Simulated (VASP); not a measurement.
**Hg3I: single point with PBE**

Crystal: Hg3I.

```
Hg I
1.0
     0.00000    3.97359    3.97359
     3.97359    0.00000    3.97359
     3.97359    3.97359    0.00000
Hg I
3 1
Direct
  0.25000 0.25000 0.25000
  0.75000 0.75000 0.75000
  0.50000 0.50000 0.50000
  0.00000 0.00000 0.00000
```

The cell comes from a database or a generator and needn't be the stable form of this composition.

The cell isn't the ideal one: F replaced by I, lengths x 1.109, strained and moved within the space group.

```
Program                : VASP 6.6.1
Task                   : single point
Functional             : PBE
Potentials or basis    : VASP PAW PBE potentials, release 64 (Hg, I)
Cutoff                 : 520 eV
k mesh                 : 4 × 4 × 4
Occupations            : gaussian, width 0.1 eV
Spin                   : no spin polarisation
Dipole correction      : no
Further INCAR settings : ALGO = Normal; EDIFF = 1e-06; NBANDS = 30
```

```yaml
Pressure: 0.6 GPa
Band_gap_on_the_k_mesh: none (metal or under the smearing width)
```

Levels at points of the mesh, in eV from the Fermi level:
| k point | band 18 | band 19 | band 20 | band 21 | band 22 | band 23 | band 24 | band 25 |
| --- | --- | --- | --- | --- | --- | --- | --- | --- |
| (0.00, 0.00, 0.00) | -1.75 | -1.75 | -1.75 | -0.76 | 0.99 | 2.85 | 2.85 | 2.85 |
| (0.50, 0.00, 0.00) | -2.92 | -1.93 | -1.93 | -0.94 | 0.57 | 2.16 | 2.16 | 4.29 |
| (0.50, 0.50, 0.00) | -2.73 | -2.72 | -2.72 | -1.72 | 0.58 | 3.31 | 3.31 | 4.82 |

It took 24 s on 1 thread of Intel(R) Xeon(R) Platinum 8488C (Sapphire Rapids), with other jobs on the host, peak memory 0.25 GiB.

Caveat: an odd number of electrons without spin polarisation forces a metal; a magnetic or distorted state may lie lower. The run has no spin-orbit coupling, so splittings on Hg, I are missing.
